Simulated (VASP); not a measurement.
CuO2:

```
CELL_PARAMETERS angstrom
1.41261 -5.21075 0.00000
1.41261 5.21075 0.00000
0.00000 0.00000 4.34342
ATOMIC_POSITIONS crystal
Cu 0.16725 0.83275 0.75000
Cu 0.83275 0.16725 0.25000
O 0.78897 0.21103 0.75000
O 0.21103 0.78897 0.25000
O 0.55149 0.44851 0.75000
O 0.44851 0.55149 0.25000
```

The cell comes from a database or a generator and needn't be the stable form of this composition.

| Quantity | Value |
| --- | --- |
| Program | VASP 6.6.1 |
| Task | single point |
| Functional | PBEsol |
| Potentials or basis | VASP PAW PBE potentials, release 64 (Cu, O) |
| Cutoff | 520 eV |
| k mesh | 10 × 10 × 6 |
| Occupations | fermi-dirac, width 0.05 eV |
| Spin | no spin polarisation |

On this cell: pressure -7.9 GPa; largest force 0.429 eV/Å; band gap on the k mesh none (metal or under the smearing width).

The same run follows on a disturbed copy (atoms moved at random, drawn with an rms of 0.05 Å):

```
CELL_PARAMETERS angstrom
1.41261 -5.21075 0.00000
1.41261 5.21075 0.00000
0.00000 0.00000 4.34342
ATOMIC_POSITIONS crystal
Cu 0.15974 0.81686 0.75384
Cu 0.83354 0.16394 0.25433
O 0.81198 0.22952 0.75555
O 0.19162 0.77231 0.26271
O 0.53789 0.42786 0.75115
O 0.44401 0.55108 0.25154
```

What does the disturbed cell give?

The energy (extrapolated to zero smearing) moves by +13.6 meV/atom; pressure -6.6 GPa; largest force 0.971 eV/Å; band gap on the k mesh none (metal or under the smearing width).

Forces on the atoms (eV/Å):
```
Cu   0.782  0.517 -0.016
Cu  -0.426  0.870  0.055
O   -0.950  0.053  0.121
O    0.449 -0.781 -0.210
O    0.063 -0.333  0.065
O    0.082 -0.327 -0.015
```

Stress tensor (GPa, compression positive):
```
-7.46  3.38 -0.02
 3.38 -5.64 -0.17
-0.02 -0.17 -6.71
```

Caveats: the PAW data sets were made with another functional, which shifts forces and pressure a little; the run has no spin polarisation; semilocal functionals often make such compounds metallic where correlation or magnetic order opens a gap, which also shifts bond lengths.

Cost: of two timed runs behind this (PBEsol single point; inputs of 6 atoms), the shorter took 83 s of wall time and the longer 3.8 min, on 2 MPI ranks of Intel Xeon 6975P-C (Granite Rapids). Launch command: `mpirun -np 2 vasp_std > vasp.out`. The hosts were shared with other jobs.
